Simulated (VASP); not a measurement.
# LiTi8O16 (a cell with a defect) in VASP: a series of runs

The runs below take LiTi8O16 (a cell with a defect) through single point, with r2SCAN.

Everything below comes from runs of VASP 6.6.1. Logs are shortened: lines on timing, memory, paths and dates and some standing lists are left out, and cuts for length are marked.

## 1. The cell of the first run

The cell holds a defect, 25 atoms: a = 6.500 Å, b = 6.500 Å, c = 7.486 Å, α = 115.73°, β = 115.73°, γ = 90.00°.

## 2. Single point, r2SCAN

Input file POSCAR:

```
LiTi8O16
1.0
    4.5964476744     -4.5964476744      0.0000000000
   -4.5964476744     -4.5964476744      0.0000000000
    0.0000000000      4.5964476744     -5.9081091050
Ti O Li
8 16 1
Direct
    0.4878967034      0.0386160532      0.0059494500
    0.2650028527      0.7474874053      0.5054822020
    0.0164844452      0.4699744331      0.0059491115
    0.7389128128      0.2606315061      0.5054832175
    0.1163386719      0.1098155910      0.2498036129
    0.8825190414      0.8703270175      0.7427845224
    0.6318970385      0.6426264111      0.2498027666
    0.3586999958      0.3750939603      0.7427835069
    0.6327235480      0.9283092038      0.2377432398
    0.3949643069      0.6843708430      0.7574435273
    0.1394800144      0.4305750283      0.2586321567
    0.8815172031      0.1760106403      0.7429490421
    0.8046232225      1.0194323686     -0.0009126439
    0.5547970542      0.7626262449      0.4990828618
    0.3035220754      0.5024509145     -0.0000820906
    0.0509397969      0.2592656754      0.4991415946
    0.4427162493      0.2390937856      0.4990837081
    0.1948263040      1.0001040450      0.9999182302
    0.9466314779      0.7425129789      0.4991409176
    0.6928927524      0.4822914210      0.9990866612
    0.6175812788      0.3306953849      0.2586330030
    0.3598602015      0.0695745082      0.7429476880
    0.1034496500      0.8120718797      0.2377429013
    0.8609091908      0.5757100342      0.7574438658
    0.7312133563      0.7333180251      0.9639981082
```

Input file INCAR.step1:

```
PREC = Accurate ; ENCUT = 520
ISMEAR = 0 ; SIGMA = 0.02
LREAL = Auto ; LASPH = T
NELM = 80 ; NBANDS = 116
NELECT = 194.0 ; GGA = PE
ALGO = Normal ; EDIFF = 1E-4
LWAVE = T ; LCHARG = F
```

Input file INCAR.step2:

```
PREC = Accurate ; ENCUT = 520
EDIFF = 1E-7 ; ISMEAR = 0
SIGMA = 0.02 ; LREAL = Auto
LASPH = T ; NELM = 80
ALGO = Normal ; ISIF = 2
LWAVE = F ; LCHARG = F
METAGGA = R2SCAN ; LMIXTAU = T
NBANDS = 116 ; NELECT = 194.0
ISTART = 1
```

Input file KPOINTS:

```
Automatic mesh
0
Gamma
  2 2 2
```

Potentials or basis: VASP PAW PBE potentials, release 64 (Ti_sv, O, Li_sv).

Started as:

```sh
$ cat potpaw_PBE.64/Ti_sv/POTCAR potpaw_PBE.64/O/POTCAR potpaw_PBE.64/Li_sv/POTCAR > POTCAR
$ cp INCAR.step1 INCAR
$ mpirun -np 1 vasp_std > vasp.out
$ cp INCAR.step2 INCAR
$ mpirun -np 1 vasp_std > vasp.out
```

OUTCAR:

```text
PREC = Accurate
   ENCUT = 520
   EDIFF = 1E-7
   ISMEAR = 0
   LREAL = Auto
   LASPH = T
   NELM = 80
   ISIF = 2
   METAGGA = R2SCAN
   NELECT = 194.0
   ISTART = 1

 ion  position               nearest neighbor table
   1  0.488  0.039  0.006-  21 1.84  22 1.88  18 1.90   9 2.02  13 2.08  10 2.11  25 2.54
   2  0.265  0.747  0.505-  14 1.91  11 1.93  10 1.93  22 1.93  23 2.05  19 2.05
   3  0.016  0.470  0.006-  11 1.84  12 1.88  15 1.90  23 2.02  20 2.08  24 2.11  25 2.54
   4  0.739  0.261  0.505-  17 1.91  21 1.93  24 1.93  12 1.93   9 2.05  16 2.05
   5  0.116  0.110  0.250-  23 1.90  13 1.93  16 1.93  17 1.97  18 1.98  11 2.06   8 2.92
   6  0.883  0.870  0.743-  19 1.88  18 1.93  14 1.97  24 1.97  12 1.99  13 2.03  25 2.68   7 2.92

   7  0.632  0.643  0.250-   9 1.90  20 1.93  19 1.93  14 1.97  15 1.98  21 2.06   6 2.92
   8  0.359  0.375  0.743-  16 1.88  15 1.93  17 1.97  10 1.97  22 1.99  20 2.03  25 2.68   5 2.92
[... 5 lines left out ...]
  13  0.805  0.019  0.999-  25 1.80   5 1.93   6 2.03   1 2.08
  14  0.555  0.763  0.499-   2 1.91   6 1.97   7 1.97
  15  0.304  0.502  1.000-   3 1.90   8 1.93   7 1.98
  16  0.051  0.259  0.499-   8 1.88   5 1.93   4 2.05
  17  0.443  0.239  0.499-   4 1.91   8 1.97   5 1.97
  18  0.195  0.000  1.000-   1 1.90   6 1.93   5 1.98
  19  0.947  0.743  0.499-   6 1.88   7 1.93   2 2.05
  20  0.693  0.482  0.999-  25 1.80   7 1.93   8 2.03   3 2.08
  21  0.618  0.331  0.259-   1 1.84   4 1.93   7 2.06
  22  0.360  0.070  0.743-   1 1.88   2 1.93   8 1.99
  23  0.103  0.812  0.238-   5 1.90   3 2.02   2 2.05  25 2.26
  24  0.861  0.576  0.757-   4 1.93   6 1.97  25 1.98   3 2.11
  25  0.731  0.733  0.964-  13 1.80  20 1.80  10 1.98  24 1.98   9 2.26  23 2.26   3 2.54   1 2.54
                             8 2.68   6 2.68

  LATTYP: Found a body centered tetragonal cell.
 ALAT       =     6.5003586399
 C/A-ratio  =     1.8177794280

  Lattice vectors:

 A1 = (   4.5964476744,   0.0000000000,   5.9081091050)
 A2 = (  -4.5964476744,   0.0000000000,   5.9081091050)
 A3 = (   0.0000000000,  -4.5964476744,  -5.9081091050)

Analysis of symmetry for initial positions (statically):
=====================================================================
 Subroutine PRICEL returns:
 Original cell was already a primitive cell.

 Routine SETGRP: Setting up the symmetry group for a
 body centered tetragonal supercell.

 Subroutine GETGRP returns: Found  2 space group operations
 (whereof  1 operations were pure point group operations)
 out of a pool of 16 trial point group operations.

The static configuration has the point symmetry C_1 .
[... 148 lines left out ...]
   ISIF   =      2    stress and relaxation
   ISYM   =      2    0-nonsym 1-usesym 2-fastsym
   POTIM  = 0.5000    time-step for ionic-motion
   TEBEG  =    0.0;   TEEND  =   0.0 temperature during run
   PSTRESS=    0.0 pullay stress
   NELECT =     194.0000    total number of electrons
   NUPDOWN=      -1.0000    fix difference up-down
   EMIN   =  10.00;   EMAX   =-10.00  energy-range for DOS
   EFERMI =   0.00;   METHOD = LEGACY
   ISMEAR =     0;   SIGMA  =   0.02  broadening in eV -4-tet -1-fermi 0-gaus
   EFERMI_NEDOS =   21; number of points for ismear=-14 and -15
   IALGO  =     38    algorithm
   IMIX   =      4    mixing-type and parameters
     AMIX     =   0.40;   BMIX     =  1.00
     AMIX_MAG =   1.60;   BMIX_MAG =  1.00
  volume/ion in A,a.u.               =       9.99        67.39
  Fermi-wavevector in a.u.,A,eV,Ry     =   1.505108  2.844242 30.821963  2.265350
  Thomas-Fermi vector in A             =   2.616000
   LORBIT       =      0    0 simple, 1 ext, 2 COOP (PROOUT), +10 PAW based schemes
   METAGGA = R2SCAN    functional components
   LHFCALC =     F    Hartree Fock is set to
   AEXX    =    0.0000 exact exchange contribution
   IVDW    =     0    specifies the selected vdW correction
   LEPSILON=     F    determine dielectric tensor
   LRPA    =     F    only Hartree local field effects (RPA)
 non-spin polarized calculation
 Gauss-broadening in eV      SIGMA  =   0.02
  energy-cutoff  :      520.00
  volume of cell :      249.65
 maximum number of plane-waves:      6754
   NGX = 25   NGY = 25   NGZ = 27

 number of electron     193.9999997 magnetization

 Free energy of the ion-electron system (eV)
  ---------------------------------------------------
  ext. energy  EPLUGINS =         0.00000000
  ---------------------------------------------------
  free energy    TOTEN  =      -289.80793487 eV

  energy without entropy =     -289.80793487  energy(sigma->0) =     -289.80793487

 E-fermi :   4.8530     XC(G=0): -12.2275

 val. band max:        4.6629101193   @ k =   0.0000   0.0000   0.0000
 cond. band min:       7.0716519724   @ k =   0.0000   0.0000   0.0000
 fundamental gap:      2.4087418531
 Fermi energy:         4.8530076044

 k-point     1 :       0.0000    0.0000    0.0000
  band No.  band energies     occupation
      1     -54.3697      2.00000
      2     -54.3663      2.00000
      3     -54.3179      2.00000
      4     -54.3108      2.00000
      5     -54.2647      2.00000
      6     -54.2571      2.00000
[... 661 lines left out ...]
    108       8.0144      0.00000
    109       8.0699      0.00000
 [bands above 109 left out]

------------------------ aborting loop because EDIFF is reached ----------------------------------------

  FORCE on cell =-STRESS in cart. coord.  units (eV):
  Direction    XX          YY          ZZ          XY          YZ          ZX
  --------------------------------------------------------------------------------------
  -------------------------------------------------------------------------------------
  Total       -6.0616561     -0.3627527     -4.2676501      1.3757896      0.0000000      0.0000000
  in kB      -38.9026095     -2.3280812    -27.3890041      8.8295681      0.0000000      0.0000000
  external PRESSURE =     -22.8732316 kB  Pullay stress =       0.0000000 kB

 VOLUME and BASIS-vectors are now :
 -----------------------------------------------------------------------------
  energy-cutoff  :      520.00
  volume of cell :      249.65
      direct lattice vectors                 reciprocal lattice vectors
     4.596447674 -4.596447674  0.000000000     0.108779657 -0.108779657 -0.084629446
    -4.596447674 -4.596447674  0.000000000    -0.108779657 -0.108779657 -0.084629446
     0.000000000  4.596447674 -5.908109105     0.000000000  0.000000000 -0.169258892

 POSITION                                       TOTAL-FORCE (eV/Angst)
 -----------------------------------------------------------------------------------
      2.06509     -2.39274     -0.03515         0.139180      0.011932     -0.003154
     -2.21771     -2.33044     -2.98644        -0.057965      0.031236      0.023271
     -2.08444     -2.20864     -0.03515        -0.139180     -0.011932     -0.003154
      2.19839     -2.27093     -2.98645         0.057965     -0.031236      0.023271
      0.02998      0.10870     -1.47587        -0.054595     -0.086861     -0.024104
      0.05604     -4.64270     -4.38845        -0.087120     -0.010771     -0.052589
[... 17 lines left out ...]
      1.31090     -3.12179     -4.47506        -0.016708     -0.006444     -0.049510
     -0.00967     -2.30067     -5.69541         0.000000     -0.000000      0.087911
 -----------------------------------------------------------------------------------
    total drift:                               -0.221286      0.178552      0.018109

  FREE ENERGIE OF THE ION-ELECTRON SYSTEM (eV)
  ---------------------------------------------------
  free  energy   TOTEN  =      -289.8079348737 eV

  energy  without entropy=     -289.8079348737  energy(sigma->0) =     -289.80793487
```

OSZICAR.step1:

```text
N       E                     dE             d eps       ncg     rms          rms(c)
DAV:   1     0.328721799851E+04    0.32872E+04   -0.94357E+04  1392   0.202E+03
DAV:   2     0.473379634402E+03   -0.28138E+04   -0.26932E+04  1392   0.641E+02
DAV:   3    -0.226102340623E+03   -0.69948E+03   -0.67322E+03  1776   0.271E+02
DAV:   4    -0.289437647390E+03   -0.63335E+02   -0.63155E+02  1952   0.903E+01
DAV:   5    -0.294358209400E+03   -0.49206E+01   -0.49181E+01  2304   0.198E+01    0.633E+01
DAV:   6    -0.225633839053E+03    0.68724E+02   -0.43205E+02  1896   0.103E+02    0.235E+01
DAV:   7    -0.224950934805E+03    0.68290E+00   -0.63335E+01  1976   0.313E+01    0.149E+01
DAV:   8    -0.224729286054E+03    0.22165E+00   -0.11338E+01  1944   0.163E+01    0.625E+00
DAV:   9    -0.224502020670E+03    0.22727E+00   -0.38774E+00  2004   0.951E+00    0.247E+00
DAV:  10    -0.224511363966E+03   -0.93433E-02   -0.31745E-01  2028   0.310E+00    0.928E-01
DAV:  11    -0.224529612922E+03   -0.18249E-01   -0.10964E-01  1956   0.156E+00    0.621E-01
DAV:  12    -0.224524424434E+03    0.51885E-02   -0.28883E-02  2012   0.806E-01    0.183E-01
DAV:  13    -0.224524686088E+03   -0.26165E-03   -0.51761E-03  1892   0.340E-01    0.121E-01
DAV:  14    -0.224524457781E+03    0.22831E-03   -0.12538E-03  1804   0.142E-01    0.504E-02
DAV:  15    -0.224524431043E+03    0.26738E-04   -0.17784E-04  1048   0.744E-02
   1 F= -.22452443E+03 E0= -.22452443E+03  d E =-.371505E-39
```

It took 11 min on 1 thread of Intel Xeon 6975P-C (Granite Rapids), shared host; peak memory 0.42 GiB.

Results:

| Quantity | Value |
| --- | --- |
| Free energy | -289.8079 eV |
| Largest force | 0.144 eV/Å |

Forces on the atoms (eV/Å):
```
Ti   0.139  0.012 -0.003
Ti  -0.058  0.031  0.023
Ti  -0.139 -0.012 -0.003
Ti   0.058 -0.031  0.023
Ti  -0.055 -0.087 -0.024
Ti  -0.087 -0.011 -0.053
Ti   0.055  0.087 -0.024
Ti   0.087  0.011 -0.053
O   -0.021 -0.038  0.020
O    0.017  0.006 -0.050
O    0.100  0.093 -0.046
O    0.070  0.060  0.034
O   -0.047 -0.033  0.026
O    0.012 -0.029  0.011
O    0.014 -0.038 -0.017
O   -0.066  0.056  0.033
O   -0.012  0.029  0.011
O   -0.014  0.038 -0.017
O    0.066 -0.056  0.033
O    0.047  0.033  0.026
O   -0.100 -0.093 -0.046
O   -0.070 -0.060  0.034
O    0.021  0.038  0.020
O   -0.017 -0.006 -0.050
Li   0.000  0.000  0.088
```

Caveat: the k points lie up to 0.55 Å⁻¹ apart; the cell carries a net charge on a neutralising background, which shifts energy and pressure; the cell is charged against a uniform background, so pressure and absolute levels hang on convention; the cutoff is under 1.25 times the usual one of these potentials, so pressure, stress and relaxed cells hold a basis-set (Pulay) error; the PAW data sets were made with another functional, which shifts forces and pressure a little.

[end of part 1 of 2]
